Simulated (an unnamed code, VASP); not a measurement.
## Al36N37 (start site: N_i (6-fold void)) in two plane-wave programs

Wanted: the spread between two codes on one cell, functional and k mesh. The cell is taken from a series of runs on this material, whose earlier steps may have relaxed, scaled, displaced or heated it; both programs get it as it stands.

Calculated with the unnamed code; plane waves, with VASP 6.6.1 beside it; r2SCAN.

## Step 1: Starting point

The cell holds 73 atoms: 36 Al and 37 N. Its edges and angles: a = 9.320 Å, b = 9.320 Å, c = 9.956 Å, α = 90.0°, β = 90.0°, γ = 120.0°. It derives from AlN (AlN (P6_3mc)). Nearest the centre at fractional (0.768, 0.717, 0.095): N73 at 0.82 Å, Al33 at 1.63 Å, Al36 at 1.64 Å, Al32 at 1.64 Å, N71 at 1.97 Å, N66 at 2.12 Å, N70 at 2.12 Å, Al17 at 2.57 Å. The cell carries charge −3.

Structure file:

```xyz
73
Lattice="9.3196 0.0000 0.0000 -4.6598 8.0710 0.0000 0.0000 0.0000 9.9565" Properties=species:S:1:pos:R:3 pbc="T T T"
Al    1.5527    0.9081    2.4498
Al    0.0159    1.7955    5.0371
Al    1.5756    0.8950    7.4613
Al   -0.0007    1.8050    0.0044
Al   -0.0962    3.5278    2.5721
Al   -1.5422    4.4941    5.0368
Al    0.0388    3.6077    7.5080
Al   -1.5420    4.4749    0.0053
Al   -1.5438    6.2676    2.4500
Al   -3.1094    7.1714    4.9129
Al   -1.5426    6.2950    7.4616
Al   -3.1004    7.1764    9.9356
Al    4.6828    0.9097    2.4499
Al    3.1174    1.8142    4.9125
Al    4.6595    0.8956    7.4615
Al    3.1177    1.8033    9.9357
Al    3.1175    3.7597    2.3558
Al    1.5590    4.4870    4.8996
Al    3.1182    3.5862    7.4137
Al    1.6950    4.5644    0.1329
Al    1.7026    6.2016    2.3590
Al    0.0218    7.1729    4.9146
Al    1.5590    6.2848    7.4148
Al    0.0141    7.1770    9.9363
Al    7.7784    1.0260    2.5721
Al    6.2196    1.7959    5.0368
Al    7.7773    0.8698    7.5080
Al    6.2360    1.8057    0.0055
Al    6.3333    3.5292    2.5724
Al    4.6752    4.4863    4.9000
Al    6.1978    3.6072    7.5075
Al    4.5421    4.5632    0.1306
Al    4.5257    6.1987    2.3560
Al    3.1159    7.1844    4.8994
Al    4.6753    6.2848    7.4135
Al    3.1167    7.0277    0.1331
N     1.5509    0.9094    4.3605
N     0.0008    1.8035    1.9047
N     1.5658    0.9012    9.3537
N     0.0192    1.7933    6.9172
N    -0.0379    3.5652    4.4639
N    -1.5390    4.4723    1.9048
N     0.0372    3.6099    9.3843
N    -1.5395    4.4943    6.9173
N    -1.5454    6.2703    4.3611
N    -3.1142    7.1650    1.8738
N    -1.5449    6.2875    9.3540
N    -3.0789    7.1863    6.8128
N     4.6806    0.9106    4.3607
N     3.1198    1.8190    1.8739
N     4.6662    0.9016    9.3541
N     3.1194    1.7795    6.8123
N     3.1153    3.6013    4.3427
N     1.3302    4.3561    2.0687
N     3.1158    3.5089    9.2500
N     1.5636    4.4856    6.8151
N     1.5648    6.2816    4.3471
N     0.0287    7.1678    1.8740
N     1.4905    6.3245    9.2535
N    -0.0029    7.1866    6.8143
N     7.7761    0.9576    4.4639
N     6.2393    1.8040    1.9046
N     7.7749    0.8710    9.3845
N     6.2201    1.7930    6.9172
N     6.2681    3.5669    4.4634
N     4.9063    4.3528    2.0618
N     6.1959    3.6094    9.3839
N     4.6770    4.4848    6.8137
N     4.6614    6.2800    4.3432
N     3.1136    7.4469    2.0700
N     4.7411    6.3267    9.2497
N     3.1189    7.1809    6.8151
N     3.1206    5.3835    1.0906
```

## Step 2: unnamed code: single point, r2SCAN

The unnamed code runs on its PAW soft_1 files.

A single point takes one fixed geometry, so differences don't come from the geometry; what else differs is listed under the comparison.

File input.yaml:

```yaml
crystal:
  checkpoint: "../qm3.relax.run"
  host: checkpoint
total_charge: -3
basis:
  ecutwfc: 500
  xc_grid: 2
hamiltonian:
  xc: r2scan
  pseudopotentials: { kind: paw, paw: { folder: soft_1 } }
kpoints:
  mp_grid: { grid: [2, 2, 2], shift: [0.5, 0.5, 0.5] }
scf:
  occupations: { method: fermi_dirac, width: 0.01 }
  max_iter: 80
output:
  forces: true
  eigenvalues: true
  charged_corrections:
    epsilon: [4.49, 4.49, 4.72]
    static_epsilon: [8.15, 8.15, 9.65]
    defect_position: [0.768304, 0.717485, 0.095]
  eigenstates: { localisation: true }
  populations: true
checkpoint:
  read: "../qm3.relax.run"
  write: "../qm3.point.run"
  compress: false
  write_wavefunctions: false
  write_every: 100000
```

On the command line:

```
$ dft run input.yaml --threads 4 --pin off --max-ram 15073MiB --backend cpu --events-out ev --progress --plain --runs-dir out
```

Numbers of over 12 decimals in the logs are rounded to 6 here.

What it wrote:

```text
crystal.checkpoint: the structure is that of <dir>, a `relax` run, at its step 8: its result, under r2scan at a charge of -3 e; 73 atoms read, 0 with a starting moment; crystal.structure_sha256 for this input is
Engine: dft, aarch64-unknown-linux-gnu
Pseudopotentials: kind: paw
Pseudopotential: Al, paw, valence charge 3, recommended cutoff 500 eV (meta_gga), soft_1/Al.paw
Pseudopotential: N, paw, valence charge 5, recommended cutoff 500 eV (meta_gga), soft_1/N.paw
Functional definition: r2SCAN
  parameter k0 = 0.174
  parameter k1 = 0.065
  parameter a1 = 4.9479
  exchange = r2scan_x(k0 = k0, k1 = k1, a1 = a1)
  correlation = r2scan_c
Crystal: 73 atoms, lattice volume = 748.907 Å³
Basis set: ecut = 500 eV, 18913 PW (Γ), exchange–correlation on 144×144×150 points (8 copies of the dense FFT grid, shifted against one another)
Bands: 221, of which v1, the nominal top of the filled ones, is band 148 counted from 1 (147 counted from 0)
Symmetry: 1 space group operations
Space group: P1 (ITA 1), of the structure as read, at distance tolerance 9.1e-5 Å
k-points: 4 of 8 (time reversal used)
Non-local potential: Al, projectors of the file, l = 0: 2, l = 1: 2, l = 2: 1
Non-local potential: N, projectors of the file, l = 0: 2, l = 1: 2, l = 2: 1
PAW form: soft (Blöchl's): semilocal exchange-correlation on the pseudo side does not see the compensation charge
PAW frozen core: Al, regenerated for the run's functional (the file was generated under x = pbe(κ = 0.804, μ = 0.219515), c = pbe(β = 0.066725))
PAW frozen core: N, regenerated for the run's functional (the file was generated under x = pbe(κ = 0.804, μ = 0.219515), c = pbe(β = 0.066725))
PAW one-centre angular grid: Al, 302 points (default); XC on 160 Gauss nodes
PAW one-centre angular grid: N, 302 points (default); XC on 160 Gauss nodes
Initial density: read from a saved state, or passed on in memory by an earlier SCF of this step, an earlier step, the calling program or the single point that the run made first
Initial wavefunctions: pseudopotential atomic-orbital guess — the wavefunctions supplied were not used: k-point sampling differs
Functional: x = r2scan, c = r2scan; τ floored in thin density (d = 2e-4 eV/Å³)
iter 1 solved again at ethr=4.59e-6 eV; its pass at ethr=3.10e-3 eV (dr2=1.36e-2 eV) is discarded
SCF iter   1: F=—  HF=-33774.968540 eV  |F-HF|=—  |Δ(HF+E_count)|=         —  Δρ=1.53e-3  dr2=1.16e-2  dr2_τ=8.79e-4  ethr=4.59e-6  ⟨swp⟩=11.2  Hψ=6458  notcnv=0
preconditioner: auto → Resta (q_TF=auto, 2.337 Å⁻¹)  ε∞=3.7  [insulator: Δε(μ)=3.416 eV  Ē_g=14.178 eV  σ=0.010 eV  W_gap=1.00  n_scr=162 (ndim 8)  ℏωp=23.3 eV  f_vac=0.000  D(μ)=0.00/eV (n_scr^D=0)  ε∞_Penn≈3.7]
SCF iter   2: F=—  HF=-33774.967771 eV  |F-HF|=—  |Δ(HF+E_count)|=   7.68e-4  Δρ=7.47e-4  dr2=1.80e-3  dr2_τ=2.16e-4  ethr=3.93e-6  ⟨swp⟩=2.8  Hψ=1591  notcnv=0  defer=123
SCF iter   3: F=—  HF=-33774.968310 eV  |F-HF|=—  |Δ(HF+E_count)|=   5.39e-4  Δρ=2.84e-4  dr2=3.41e-4  dr2_τ=2.37e-5  ethr=6.08e-7  ⟨swp⟩=1.0  Hψ=752  notcnv=0  defer=123
SCF iter   4: F=—  HF=-33774.968434 eV  |F-HF|=—  |Δ(HF+E_count)|=   1.23e-4  Δρ=3.86e-5  dr2=9.74e-6  dr2_τ=1.14e-6  ethr=1.15e-7  ⟨swp⟩=2.8  Hψ=1269  notcnv=0  defer=123
SCF iter   5: F=—  HF=-33774.967928 eV  |F-HF|=—  |Δ(HF+E_count)|=   5.06e-4  Δρ=1.76e-5  dr2=1.95e-6  dr2_τ=3.34e-7  ethr=3.29e-9  ⟨swp⟩=2.0  Hψ=1338  notcnv=0  defer=123
SCF iter   6: F=-33774.967928 eV  HF=-33774.967928 eV  |F-HF|=1.69e-8  |Δ(HF+E_count)|=   1.06e-7  Δρ=2.91e-6  dr2=4.81e-8  dr2_τ=6.40e-9  ethr=3.38e-11  ⟨swp⟩=9.5  Hψ=4436  notcnv=0
SCF 1 converged in 6 iterations: F = -33774.967928 eV  dr2 = 4.81e-8
  greatest PAW one-centre occupation: 0.821 electrons in one spin orbital (limit 2), on the N atom at site 72 (counted from 0), in its partial waves of l = 0
SCF converged after 6 iterations
Free energy (F): -33774.967928 eV
Harris-Foulkes:  -33774.967928 eV  (|F-HF|=1.69e-8)
Internal energy: -33774.967928 eV  (E = F + TS)
E sigma→0 (E₀):  -33774.967928 eV
Fermi energy:    10.621703 eV
--- Per-component energies (eV) ---
  E_band       = 482.797873
  E_kinetic    = 5880.817808
  E_local      = -7835.425459  (includes V_loc(G=0)·N_el)
  E_nonlocal   = 1612.948569
  E_hartree    = 2941.212984
  E_xc         = -3562.128093
  E_vxc        = -4379.163027  (∫ρ·V_xc dr)
  E_paw        = -21914.510227  (= ΣΔE_a)
  E_vpaw       = -912.827314  (= ΣTr[D̂ρ^β])
  E_aug_tail   = 0.000438  (compensation charges beyond the density's cutoff)
  E_vtau       = 234.032107  (kinetic-family band-sum trace: ∫τ·v_τ [+ j·A + Jᵃ·Aᵃ] dr)
  E_ewald      = -10894.626158
  E_core_change = -3.257789  (= ΣΔE_core)
  E_smearing   = -0.000000  (= −TS)
  E_closure    = 0.000000  (closes the sum)
  E_deformation_potential = -52.163457  (in the stress; not in F)
  Σ components = -33774.967928   (vs F -33774.967928, Δ=0.00e0)
[...]
k-point 1: bands = [... 144 lower, 7.1428, 8.6377, 8.7820, 8.9088, 12.6553, 12.9005, 12.9385, 13.0557, ... 69 higher]
  k-point 2: bands = [... 144 lower, 7.1211, 8.5119, 8.8067, 8.8549, 12.3338, 12.7219, 13.0480, 13.1017, ... 69 higher]
  k-point 3: bands = [... 144 lower, 7.1225, 8.5142, 8.8116, 8.8494, 12.3355, 12.7829, 12.8550, 13.1065, ... 69 higher]
--- Löwdin populations: 73 sites ---
  site symbol       q [e]
     0     Al      1.8846
     1     Al      1.8841
     2      N      6.0839
     3      N      6.0971
     4     Al      1.8904
     5     Al      1.8891
     6      N      6.0868
     7      N      6.0879
     8     Al      1.8885
     9     Al      1.8840
    10      N      6.0958
    11      N      6.0969
    12     Al      1.8900
    13     Al      1.8888
    14      N      6.0680
    15      N      6.0879
    16     Al      1.8842
    17     Al      1.8912
    18      N      6.0840
    19      N      6.0672
    20     Al      1.8905
    21     Al      1.9018
    22      N      6.0869
    23      N      6.0857
[...]
65     Al      1.8842
    66      N      6.0810
    67      N      6.1059
    68     Al      1.8946
    69     Al      1.9036
    70      N      6.0871
    71      N      6.0847
    72      N      6.1274
  spilling = 0.009003 (of n_electrons = 296.000000)
```

Wall time 79 s (4 threads of Arm Neoverse V1, shared host); peak memory 4 GiB.

## Step 3: VASP: single point, r2SCAN

The same cell, functional, mesh and smearing now go to VASP, with its own data sets.

Lines of VASP's logs that name or quote its potential files are left out.

File INCAR:

```
SYSTEM = Al36N37
PREC = Accurate
ENCUT = 580
EDIFF = 1E-06
NELM = 120
ISMEAR = -1
SIGMA = 0.01
LREAL = Auto
ALGO = Normal
METAGGA = R2SCAN
LASPH = .TRUE.
NELECT = 296
NBANDS = 200
LORBIT = 11
LWAVE = .FALSE.
LCHARG = .FALSE.
ISIF = 2
ISYM = 0
GGA_COMPAT = .FALSE.
EFERMI = MIDGAP
LMIXTAU = .TRUE.
KPAR = 4
```

File POSCAR:

```
Al36N37
1.0
    9.3195655359      0.0000000860      0.0000000000
   -4.6597828424      8.0709804634      0.0000000000
    0.0000000000      0.0000000000      9.9564777190
Al N
36 37
Direct
    0.2228662055      0.1125093286      0.2460472833
    0.1129397852      0.2224622721      0.5059115379
    0.2245109294      0.1108945153      0.7493928823
    0.1117442214      0.2236387174      0.0004408953
    0.2082294415      0.4370992894      0.2583330033
    0.1129315429      0.5568172970      0.5058813027
    0.2276582276      0.4469916644      0.7540868458
    0.1117589241      0.5544391791      0.0005360230
    0.2226277224      0.7765603545      0.2460725485
    0.1106213163      0.8885364734      0.4934396609
    0.2244542386      0.7799591776      0.7494183699
    0.1119072733      0.8891591726      0.9979066833
    0.5588290977      0.1127090559      0.2460602416
    0.4468872180      0.2247829535      0.4933959030
    0.5554547074      0.1109694254      0.7494127324
    0.4462430785      0.2234244986      0.9979173524
    0.5674296365      0.4658264444      0.2366120027
    0.4452472437      0.5559381680      0.4921049259
    0.5567473646      0.4443299221      0.7446153817
    0.4646425454      0.5655319850      0.0133499507
    0.5668863308      0.7683808621      0.2369325739
    0.4467029208      0.8887237590      0.4936052050
    0.5566319051      0.7786890353      0.7447175122
    0.4461256366      0.8892354362      0.9979725210
    0.8981986124      0.1271260981      0.2583293112
    0.7786258832      0.2225182673      0.5058805757
    0.8884016093      0.1077702435      0.7540808792
    0.7809949154      0.2237252712      0.0005481989
    0.8982070243      0.4372675112      0.2583630033
    0.7795788383      0.5558536181      0.4921370404
    0.8885017010      0.4469395851      0.7540353758
    0.7700639627      0.5653795334      0.0131188021
    0.8696220058      0.7680216987      0.2366334085
    0.7794200729      0.8901533616      0.4920783031
    0.8910156253      0.7786905440      0.7445908706
    0.7697916769      0.8707385618      0.0133649455
    0.2227553112      0.1126769694      0.4379521799
    0.1118121562      0.2234558332      0.1913057338
    0.2238443281      0.1116641363      0.9394634132
    0.1131569607      0.2221892871      0.6947458994
    0.2168021909      0.4417318260      0.4483437966
    0.1119240750      0.5541224043      0.1913107671
    0.2276287302      0.4472730175      0.9425331291
    0.1132298556      0.5568470344      0.6947513378
    0.2226202804      0.7768906986      0.4380135566
    0.1097132279      0.8877500999      0.1882014713
    0.2237421660      0.7790292464      0.9394894186
    0.1148226981      0.8903849624      0.6842580389
    0.5586404913      0.1128220133      0.4379792530
    0.4474506805      0.2253752119      0.1882128942
    0.5565396293      0.1117067412      0.9394989300
    0.4449584685      0.2204861869      0.6842086677
    0.5573760930      0.4462076483      0.4361729373
    0.4125927015      0.5397271517      0.2077717992
    0.5517033818      0.4347529203      0.9290464641
    0.4456575837      0.5557657774      0.6844900878
    0.5570507016      0.7782993039      0.4366065891
    0.4471302082      0.8880980578      0.1882157631
    0.5517431653      0.7836149186      0.9293923426
    0.4449062280      0.8904293524      0.6844086152
    0.8937078807      0.1186503791      0.4483369044
    0.7812453282      0.2235139226      0.1912909451
    0.8882138409      0.1079162321      0.9425506768
    0.7784991763      0.2221506098      0.6947481889
    0.8935444883      0.4419409160      0.4482879467
    0.7961102260      0.5393150576      0.2070817374
    0.8884296961      0.4472125448      0.9424934200
    0.7796807383      0.5556693534      0.6843459678
    0.8892160370      0.7780908388      0.4362179646
    0.7954310445      0.9226714348      0.2079085236
    0.9006675597      0.7838799467      0.9290115356
    0.7795159945      0.8897179610      0.6844932061
    0.6683483472      0.6670184512      0.1095334744
```

File KPOINTS:

```
Points of the shifted mesh
8
Reciprocal
 0.2500000000  0.2500000000  0.2500000000 1
 0.2500000000  0.2500000000  0.7500000000 1
 0.2500000000  0.7500000000  0.2500000000 1
 0.2500000000  0.7500000000  0.7500000000 1
 0.7500000000  0.2500000000  0.2500000000 1
 0.7500000000  0.2500000000  0.7500000000 1
 0.7500000000  0.7500000000  0.2500000000 1
 0.7500000000  0.7500000000  0.7500000000 1
```

Potentials, in the order of the species: Al and N (PBE family, release 64).

On the command line:

```
$ mpirun -np 8 vasp_std
```

What it wrote:

```text
[banner, memory and clock lines left out]
running    8 mpi-ranks, on    1 nodes
[...]
|                                                                             |
|           W    W    AA    RRRRR   N    N  II  N    N   GGGG   !!!           |
|           W    W   A  A   R    R  NN   N  II  NN   N  G    G  !!!           |
|           W    W  A    A  R    R  N N  N  II  N N  N  G       !!!           |
|           W WW W  AAAAAA  RRRRR   N  N N  II  N  N N  G  GGG   !            |
|           WW  WW  A    A  R   R   N   NN  II  N   NN  G    G                |
|           W    W  A    A  R    R  N    N  II  N    N   GGGG   !!!           |
|                                                                             |
|     For optimal performance we recommend to set                             |
|       NCORE = 2 up to number-of-cores-per-socket                            |
|     NCORE specifies how many cores store one orbital (NPAR=cpu/NCORE).      |
|     This setting can greatly improve the performance of VASP for DFT.       |
[...]
DAV:   5    -0.835272628673E+03   -0.45984E-01   -0.45932E-01  3880   0.159E+00BRMIX: very serious problems
 the old and the new charge density differ
 old charge density:   293.00000 new  296.00000
BRMIX: very serious problems
 the old and the new charge density differ
 old charge density:   293.00000 new  296.00000
BRMIX: very serious problems
 the old and the new charge density differ
 old charge density:   293.00000 new  296.00000
BRMIX: very serious problems
 the old and the new charge density differ
 old charge density:   293.00000 new  296.00000
    0.549E+01
DAV:   6    -0.696952339527E+03    0.13832E+03   -0.31843E+02  3688   0.345E+01    0.242E+01
DAV:   7    -0.669523406827E+03    0.27429E+02   -0.15745E+01  3720   0.112E+01    0.136E+01
DAV:   8    -0.696713273853E+03   -0.27190E+02   -0.10665E+01  3368   0.103E+01    0.803E+00
DAV:   9    -0.661410991601E+03    0.35302E+02   -0.99558E+00  3320   0.862E+00    0.221E+00
[...]
DAV:  22    -0.669123681083E+03   -0.15350E-05   -0.43309E-06  3576   0.644E-03    0.157E-02
DAV:  23    -0.669123686833E+03   -0.57499E-05   -0.26206E-06  2248   0.616E-03    0.912E-03
DAV:  24    -0.669123687654E+03   -0.82062E-06   -0.70668E-07  1904   0.311E-03
   1 F= -.66912369E+03 E0= -.66912369E+03  d E =0.000000E+00
```

OUTCAR, selected parts (step 3):

```text
  FREE ENERGIE OF THE ION-ELECTRON SYSTEM (eV)
  ---------------------------------------------------
  free  energy   TOTEN  =      -669.1236876537 eV

  energy  without entropy=     -669.1236876537  energy(sigma->0) =     -669.12368765
```

The cell is charged against a uniform background.

The run ends at a pressure of 9.34 GPa, with forces up to 0.11 eV/Å.

## Step 4: Differences

Known differences besides the potentials themselves: VASP keeps PBE cores, the unnamed code makes them for the functional; the cutoff is 500 eV in the unnamed code and 580 eV in VASP (PREC = Accurate, projectors in real space). Total energies have different zeros and are not compared.

The two programs side by side:

| quantity | unnamed code | VASP | difference |
| --- | --- | --- | --- |
| gap on the k mesh (eV) | 3.425 | 3.431 | -0.006 |

Forces on 10 of the 73 atoms, those with the largest forces and the largest differences (eV/Å; atoms numbered as in POSCAR):

| atom | unnamed code x, y, z | VASP x, y, z |
| --- | --- | --- |
| Al5 | -0.002, -0.004, -0.005 | -0.026, -0.018, 0.013 |
| Al25 | 0.002, -0.003, -0.007 | 0.003, 0.025, 0.013 |
| Al29 | 0.002, -0.007, -0.036 | 0.026, -0.022, -0.016 |
| N42 | -0.052, 0.033, 0.028 | -0.052, 0.026, 0.032 |
| N54 | 0.044, 0.009, -0.039 | 0.069, 0.023, -0.053 |
| N57 | 0.057, -0.036, -0.009 | 0.055, -0.035, -0.007 |
| N62 | -0.049, 0.029, 0.031 | -0.044, 0.033, 0.036 |
| N65 | 0.056, -0.035, 0.052 | 0.055, -0.035, 0.047 |
| N70 | 0.021, -0.024, -0.046 | 0.021, -0.052, -0.059 |
| N73 | -0.059, 0.036, 0.047 | -0.059, 0.036, 0.079 |

The forces differ by 6.9 meV/Å r.m.s., which is 24.7 % of the r.m.s. force of 0.028 eV/Å (both taken over all components). A gap on the mesh is an upper bound, since the band edges may lie between its points. The cell carries a charge of -3 e against a uniform background, so its pressure also hangs on how the neutralising background is counted, and in a defect's cell a gap may be the spacing between its levels.

## Step 5: Outcome

| Quantity | Value |
| --- | --- |
| difference in gap on the k mesh (single point, r2SCAN) | -0.0058 eV |
| r.m.s. force difference (single point, r2SCAN) | 6.9 meV/Å |

The r.m.s. force difference is 6.9 meV/Å (single point, r2SCAN), within the 12 meV/Å picked in this series as the mark of a large difference. Such differences can come from data sets, numerical settings and the points named under the comparisons, not from the functional's error against experiment.

[Lines on the potential files, build, host, timing and source positions are cut from VASP's logs without a mark.]

[Logs are printed without paths, hosts, clocks, repeated set-up lines and the standing remarks that a program may print on its own settings, such as how far it seeks lower states.]

[Hosts, paths, dates, database ids (printed as entryN), source tags and the programs' standing remarks are cut or masked in the printed files.]

[VASP runs that did not converge can be left out without a line of their own.]
